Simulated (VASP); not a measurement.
# YMg5 (P-6) in VASP: single point with PBEsol

Aim: the single point of YMg5 with PBEsol.

Program: VASP 6.6.1. These are calculated values, not measurements. Logs are shortened: lines on timing, memory, paths and dates and some standing lists are left out, and cuts for length are marked.

### 1 The cell of the first run

The structure is hexagonal, space group P-6 (No. 174). Conventional cell: a = 5.761 Å, b = 5.761 Å, c = 5.022 Å, α = 90.00°, β = 90.00°, γ = 120.00°. Y (site symmetry -6) has 12 Mg at 3.10 to 3.33 Å within 4.1 Å. Mg (site symmetry m) has 10 Mg at 3.09 to 3.76 Å and 2 Y at 3.10 Å within 4.1 Å. Mg (site symmetry -6) has 15 Mg at 3.32 to 4.38 Å and 3 Y at 3.33 Å within 4.4 Å. Mg (site symmetry -6) has 9 Mg at 3.09 to 3.33 Å and 3 Y at 3.33 Å within 4.1 Å.

### 2 Single point, PBEsol (strained and its atoms moved)

File INCAR:

```
SYSTEM = YMg5
PREC = Accurate
ENCUT = 520
EDIFF = 1E-6
ISMEAR = 0
SIGMA = 0.1
LREAL = .False.
LASPH = .True.
NELM = 60
ALGO = Fast
ISIF = 2
LWAVE = .False.
LCHARG = .False.
GGA = PS
NBANDS = 20
```

File KPOINTS:

```
regular mesh
0
Gamma
  9 9 8
  0 0 0
```

File POSCAR:

```
YMg5
1.0
    5.7606498212      0.0000000000      0.0000000000
   -2.8803249106      4.9888690875      0.0000000000
    0.0000000000      0.0000000000      5.0219512835
Y Mg
1 5
Direct
    0.0000000000      0.0000000000      0.5000000000
    0.0447858868      0.7086820545      0.0000000000
    0.6638961676     -0.0447858868      0.0000000000
    0.2913179455      0.3361038324      0.0000000000
    0.6666666667      0.3333333333      0.5000000000
    0.3333333333      0.6666666667      0.5000000000
```

Potentials or basis: VASP PAW PBE potentials, release 64 (Y_sv, Mg).

Launch:

```sh
cat potpaw_PBE.64/Y_sv/POTCAR potpaw_PBE.64/Mg/POTCAR > POTCAR
mpirun -np 1 vasp_std > vasp.out
```

OUTCAR:

```text
SYSTEM = YMg5
   PREC = Accurate
   ENCUT = 520
   EDIFF = 1E-6
   ISMEAR = 0
   LREAL = .False.
   LASPH = .True.
   NELM = 60
   ISIF = 2
   GGA = PS

 ion  position               nearest neighbor table
   1  0.000  0.000  0.500-   2 3.10   2 3.10   4 3.10   4 3.10   3 3.10   3 3.10   6 3.33   5 3.33
                             5 3.33   6 3.33   5 3.33   6 3.33
   2  0.045  0.709  0.000-   6 3.09   6 3.09   1 3.10   1 3.10   3 3.11   4 3.11   3 3.15   4 3.15
                             5 3.32   5 3.32
   3  0.664  0.955  0.000-   6 3.09   6 3.09   1 3.10   1 3.10   2 3.11   4 3.11   2 3.15   4 3.15
                             5 3.32   5 3.32
   4  0.291  0.336  0.000-   6 3.09   6 3.09   1 3.10   1 3.10   2 3.11   3 3.11   3 3.15   2 3.15
                             5 3.32   5 3.32
   5  0.667  0.333  0.500-   3 3.32   3 3.32   2 3.32   2 3.32   4 3.32   4 3.32   6 3.33   1 3.33
                             6 3.33   1 3.33   1 3.33   6 3.33
   6  0.333  0.667  0.500-   2 3.09   2 3.09   3 3.09   3 3.09   4 3.09   4 3.09   1 3.33   5 3.33
                             5 3.33   1 3.33   1 3.33   5 3.33

  LATTYP: Found a hexagonal cell.
 ALAT       =     5.7606498212
 C/A-ratio  =     0.8717681927

  Lattice vectors:

 A1 = (   5.7606498212,   0.0000000000,   0.0000000000)
 A2 = (  -2.8803249106,   4.9888690875,   0.0000000000)
 A3 = (   0.0000000000,   0.0000000000,   5.0219512835)

Analysis of symmetry for initial positions (statically):
=====================================================================
 Subroutine PRICEL returns:
 Original cell was already a primitive cell.

 Routine SETGRP: Setting up the symmetry group for a
 hexagonal supercell.

 Subroutine GETGRP returns: Found  6 space group operations
 (whereof  6 operations were pure point group operations)
 out of a pool of 24 trial point group operations.

The static configuration has the point symmetry C_3h.

Analysis of symmetry for dynamics (positions and initial velocities):
=====================================================================
 Subroutine PRICEL returns:
 Original cell was already a primitive cell.

 Routine SETGRP: Setting up the symmetry group for a
 hexagonal supercell.

 Subroutine GETGRP returns: Found  6 space group operations
 (whereof  6 operations were pure point group operations)
 out of a pool of 24 trial point group operations.

The dynamic configuration has the point symmetry C_3h.

 Subroutine INISYM returns: Found  6 space group operations
 (whereof  6 operations are pure point group operations),
 and found     1 'primitive' translations

----------------------------------------------------------------------------------------

                                     Primitive cell

  volume of cell :     144.3265

  direct lattice vectors                    reciprocal lattice vectors
     5.760649821  0.000000000  0.000000000     0.173591527  0.100223115  0.000000000
    -2.880324911  4.988869088  0.000000000     0.000000000  0.200446230  0.000000000
     0.000000000  0.000000000  5.021951283     0.000000000  0.000000000  0.199125787

  length of vectors
     5.760649821  5.760649821  5.021951283     0.200446230  0.200446230  0.199125787

  position of ions in fractional coordinates (direct lattice)
     0.000000000  0.000000000  0.500000000
     0.044785887  0.708682055  0.000000000
     0.663896168  0.955214113  0.000000000
     0.291317945  0.336103832  0.000000000
     0.666666667  0.333333333  0.500000000
     0.333333333  0.666666667  0.500000000

  ion indices of the primitive-cell ions
   primitive index   ion index
                 1           1
                 2           2
                 3           3
                 4           4
                 5           5
                 6           6

----------------------------------------------------------------------------------------

 KPOINTS: regular mesh

Automatic generation of k-mesh.
 Grid dimensions read from file:
 generate k-points for:    9    9    8

 Generating k-lattice:

  Cartesian coordinates                     Fractional coordinates (reciprocal lattice)
     0.019287947  0.011135902  0.000000000     0.111111111  0.000000000  0.000000000
     0.000000000  0.022271803  0.000000000     0.000000000  0.111111111  0.000000000
     0.000000000  0.000000000  0.024890723     0.000000000  0.000000000  0.125000000

  Length of vectors
     0.022271803  0.022271803  0.024890723

  Shift w.r.t. Gamma in fractional coordinates (k-lattice)
     0.000000000  0.000000000  0.000000000

 Subroutine IBZKPT returns following result:
 ===========================================

 Found     75 irreducible k-points:

 Following reciprocal coordinates:
            Coordinates               Weight
  0.000000  0.000000  0.000000      1.000000
  0.111111  0.000000  0.000000      6.000000
  0.222222 -0.000000  0.000000      6.000000
  0.333333  0.000000  0.000000      6.000000
  0.444444 -0.000000  0.000000      6.000000
  0.111111  0.111111  0.000000      6.000000
[... 16 lines left out ...]
 -0.222222  0.333333 -0.125000     12.000000
  0.333333  0.111111  0.125000     12.000000
 [... further k-points ...]
   k-points           NKPTS =     75   k-points in BZ     NKDIM =     75   number of bands    NBANDS=     20
   number of dos      NEDOS =    301   number of ions     NIONS =      6
   total plane-waves  NPLWV =  92160
   dimension x,y,z NGX =    48 NGY =   48 NGZ =   40
   dimension x,y,z NGXF=    96 NGYF=   96 NGZF=   80
   ions per type =               1   5
   NGX,Y,Z   is equivalent  to a cutoff of  13.85, 13.85, 13.24 a.u.
   NGXF,Y,Z  is equivalent  to a cutoff of  27.70, 27.70, 26.48 a.u.
 SYSTEM =  YMg5
   PREC   = accura    normal or accurate (medium, high low for compatibility)
   ISTART =      0    job   : 0-new  1-cont  2-samecut
   ICHARG =      2    charge: 1-file 2-atom 10-const
   ISPIN  =      1    spin polarized calculation?
   LNONCOLLINEAR =      F non collinear calculations
   LSORBIT =      F    spin-orbit coupling
   LASPH  =      T    aspherical Exc in radial PAW
   ENCUT  =  520.0 eV  38.22 Ry    6.18 a.u.  10.71 10.71  9.34*2*pi/ulx,y,z
   NELM   =     60;   NELMIN=  2; NELMDL= -5     # of ELM steps
   EDIFF  = 0.1E-05   stopping-criterion for ELM
   LREAL  =      F    real-space projection
   EDIFFG = 0.1E-04   stopping-criterion for IOM
   NSW    =      0    number of steps for IOM
   IBRION =     -1    ionic relax: 0-MD 1-quasi-New 2-CG
   NFREE  =      0    steps in history (QN), initial steepest desc. (CG)
   ISIF   =      2    stress and relaxation
   ISYM   =      2    0-nonsym 1-usesym 2-fastsym
   POTIM  = 0.5000    time-step for ionic-motion
   TEBEG  =    0.0;   TEEND  =   0.0 temperature during run
   PSTRESS=    0.0 pullay stress
   NELECT =      21.0000    total number of electrons
   NUPDOWN=      -1.0000    fix difference up-down
   EMIN   =  10.00;   EMAX   =-10.00  energy-range for DOS
   EFERMI =   0.00;   METHOD = LEGACY
   ISMEAR =     0;   SIGMA  =   0.10  broadening in eV -4-tet -1-fermi 0-gaus
   EFERMI_NEDOS =   21; number of points for ismear=-14 and -15
   IALGO  =     68    algorithm
   IMIX   =      4    mixing-type and parameters
     AMIX     =   0.40;   BMIX     =  1.00
     AMIX_MAG =   1.60;   BMIX_MAG =  1.00
  volume/ion in A,a.u.               =      24.05       162.33
  Fermi-wavevector in a.u.,A,eV,Ry     =   0.861058  1.627164 10.087651  0.741421
  Thomas-Fermi vector in A             =   1.978655
   LORBIT       =      0    0 simple, 1 ext, 2 COOP (PROOUT), +10 PAW based schemes
   GGA     = PS    functional components
   LHFCALC =     F    Hartree Fock is set to
   AEXX    =    0.0000 exact exchange contribution
   IVDW    =     0    specifies the selected vdW correction
   LEPSILON=     F    determine dielectric tensor
   LRPA    =     F    only Hartree local field effects (RPA)
 non-spin polarized calculation
 RMM-DIIS sequential band-by-band and
 Gauss-broadening in eV      SIGMA  =   0.10
  energy-cutoff  :      520.00
  volume of cell :      144.33
 maximum number of plane-waves:      3919
 NGX is ok and might be reduce to    48
   NGX = 21   NGY = 21   NGZ = 19

 number of electron      21.0000000 magnetization

 Free energy of the ion-electron system (eV)
  ---------------------------------------------------
  ext. energy  EPLUGINS =         0.00000000
  ---------------------------------------------------
  free energy    TOTEN  =       -15.12358015 eV

  energy without entropy =      -15.10925604  energy(sigma->0) =      -15.11641809

 E-fermi :   2.7144     XC(G=0):  -8.8058

 val. band max:        2.7103920960   @ k =   0.1111   0.0000   0.0000
 cond. band min:       2.7162898887   @ k =  -0.3333  -0.4444   0.0000
 fundamental gap:      0.0058977927
 Fermi energy:         2.7143936942

 k-point     1 :       0.0000    0.0000    0.0000
  band No.  band energies     occupation
      1     -39.9999      2.00000
      2     -20.0701      2.00000
      3     -20.0701      2.00000
      4     -20.0534      2.00000
      5      -3.8090      2.00000
      6       0.6478      2.00000
[... 12 lines left out ...]
     19       7.1667      0.00000
     20       7.1667      0.00000

 k-point     2 :       0.1111    0.0000    0.0000
  band No.  band energies     occupation
      1     -39.9999      2.00000
      2     -20.0705      2.00000
      3     -20.0702      2.00000
      4     -20.0534      2.00000
      5      -3.7294      2.00000
      6       0.4682      2.00000
[... 12 lines left out ...]
     19       7.3029      0.00000
     20       7.4063      0.00000
[... 465 lines left out ...]
      3     -20.0705      2.00000
      4     -20.0550      2.00000
      5      -3.1614      2.00000
      6      -0.6098      2.00000
[... 12 lines left out ...]
     19       6.9793      0.00000
     20       7.2652      0.00000

 k-point    24 :       0.3333    0.1111    0.1250
  band No.  band energies     occupation
      1     -39.9998      2.00000
      2     -20.0726      2.00000
      3     -20.0708      2.00000
      4     -20.0550      2.00000
      5      -2.7132      2.00000
      6      -1.3771      2.00000
[... 12 lines left out ...]
     19       6.6723      0.00000
     20       7.0931      0.00000

 [... further k-points ...]
[... 5 lines left out ...]
  --------------------------------------------------------------------------------------
  -------------------------------------------------------------------------------------
  Total        0.0708640      0.0708640      3.4969595     -0.0000002     -0.0000000      0.0000000
  in kB        0.7866654      0.7866654     38.8199623     -0.0000018     -0.0000000      0.0000000
  external PRESSURE =      13.4644310 kB  Pullay stress =       0.0000000 kB

 VOLUME and BASIS-vectors are now :
 -----------------------------------------------------------------------------
  energy-cutoff  :      520.00
  volume of cell :      144.33
      direct lattice vectors                 reciprocal lattice vectors
     5.760649821  0.000000000  0.000000000     0.173591527  0.100223115  0.000000000
    -2.880324911  4.988869088  0.000000000     0.000000000  0.200446230  0.000000000
     0.000000000  0.000000000  5.021951283     0.000000000  0.000000000  0.199125787

 POSITION                                       TOTAL-FORCE (eV/Angst)
 -----------------------------------------------------------------------------------
      0.00000      0.00000      2.51098        -0.000000     -0.000000     -0.000000
     -1.78324      3.53552      0.00000        -0.011522     -0.638022     -0.000000
      1.07315      4.76544      0.00000        -0.546782      0.328989      0.000000
      0.71009      1.67678      0.00000         0.558304      0.309033     -0.000000
      2.88032      1.66296      2.51098        -0.000000     -0.000000     -0.000000
     -0.00000      3.32591      2.51098         0.000000     -0.000000     -0.000000
 -----------------------------------------------------------------------------------
    total drift:                               -0.000000      0.000000     -0.000000

  FREE ENERGIE OF THE ION-ELECTRON SYSTEM (eV)
  ---------------------------------------------------
  free  energy   TOTEN  =       -15.1235801494 eV

  energy  without entropy=      -15.1092560385  energy(sigma->0) =      -15.11641809
```

Wall time 2.2 min (1 thread of Intel Xeon 6975P-C (Granite Rapids), shared host); peak memory 0.45 GiB.

Results:

```yaml
Free_energy: -15.1236 eV
Pressure: 1.3 GPa
Largest_force: 0.638 eV/Å
```

Forces on the atoms (eV/Å):
```
Y    0.000  0.000  0.000
Mg  -0.012 -0.638  0.000
Mg  -0.547  0.329  0.000
Mg   0.558  0.309  0.000
Mg   0.000  0.000  0.000
Mg   0.000  0.000  0.000
```

Levels at points of the mesh, in eV from the Fermi level:
```tsv
k point	band 8	band 9	band 10	band 11	band 12	band 13
(0.00, 0.00, 0.00)	-1.54	-0.84	-0.77	-0.11	-0.11	0.53
(0.00, 0.00, 0.50)	-0.86	-0.68	-0.68	-0.09	0.89	0.90
```

Caveat: the cell differs from its parent crystal (strained and its atoms moved); the PAW data sets were made with another functional, which shifts forces and pressure a little.
